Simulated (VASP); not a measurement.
**TlF in VASP 6.6.1, single-point calculation**

INCAR

```
ISIF = 2
IBRION = -1
SIGMA = 0.02
LWAVE = .FALSE.
LREAL = .FALSE.
PREC = Accurate
LASPH = .TRUE.
NSW = 0
LCHARG = .FALSE.
NBANDS = 17
EDIFF = 0.001
NELM = 90
ENCUT = 520
ISMEAR = -1
GGA = PE
```

KPOINTS

```
KPOINTS created by Atomic Simulation Environment
0
Gamma
8 8 8
0 0 0
```

POSCAR

```
Tl F
 1.0000000000000000
     0.0000000000000000    2.8081946606999999    2.8083708175000002
     2.8078827117000000    0.0000000000000000    2.8083708175000002
     2.8078827117000000    2.8081946606999999    0.0000000000000000
 Tl  F
   1   1
Cartesian
  0.0000000000000000  0.0000000000000000  0.0000000000000000
  2.8078827117000000  2.8081946606999999  2.8083708175000002
```

The recommended PBE PAW datasets give the neutral cell 20 valence electrons.

Command

```
mpirun -np 1 vasp_std
```

Problem. Predict the outcome of this run.

Solution. It converged. Results: gap between bands v and c on the k mesh 2.11 eV; least direct gap on the k mesh 2.11 eV; pressure 1.2 GPa. Band v is the last that the valence electrons fill when counted band by band, and c is the next.

OSZICAR

```
N       E                     dE             d eps       ncg     rms          rms(c)
DAV:   1     0.991231183326E+02    0.99123E+02   -0.10990E+04  3422   0.108E+03
DAV:   2    -0.598290281623E+01   -0.10511E+03   -0.10172E+03  3713   0.258E+02
DAV:   3    -0.876537085507E+01   -0.27825E+01   -0.27760E+01  3942   0.394E+01
DAV:   4    -0.877807698823E+01   -0.12706E-01   -0.12705E-01  4160   0.293E+00
DAV:   5    -0.877817926888E+01   -0.10228E-03   -0.10228E-03  3673   0.266E-01    0.627E+00
DAV:   6    -0.750402342415E+01    0.12742E+01   -0.49065E+00  3321   0.182E+01    0.313E+00
DAV:   7    -0.747157729787E+01    0.32446E-01   -0.32639E-01  3517   0.357E+00    0.154E+00
DAV:   8    -0.745028044006E+01    0.21297E-01   -0.78845E-02  3332   0.239E+00    0.351E-01
DAV:   9    -0.744973303830E+01    0.54740E-03   -0.59220E-03  3759   0.456E-01
   1 F= -.74497330E+01 E0= -.74497330E+01  d E =-.892454E-13
```

Standard output (part)

```
POSCAR found type information on POSCAR TlF
 POSCAR found :  2 types and       2 ions
 LDA part: xc-table for (Slater+PW92), standard interpolation
 POSCAR, INCAR and KPOINTS ok, starting setup
 WAVECAR not read
 entering main loop
```

On sound settings PBE gives a gap of 2.13 eV on its mesh and a pressure of 1.1 GPa for the intended cell.

Timing: the VASP run behind this (2 atoms in its input) took 32 s (wall time) on one MPI rank of Intel Xeon Platinum 8488C. The host was shared, so the time is rough.
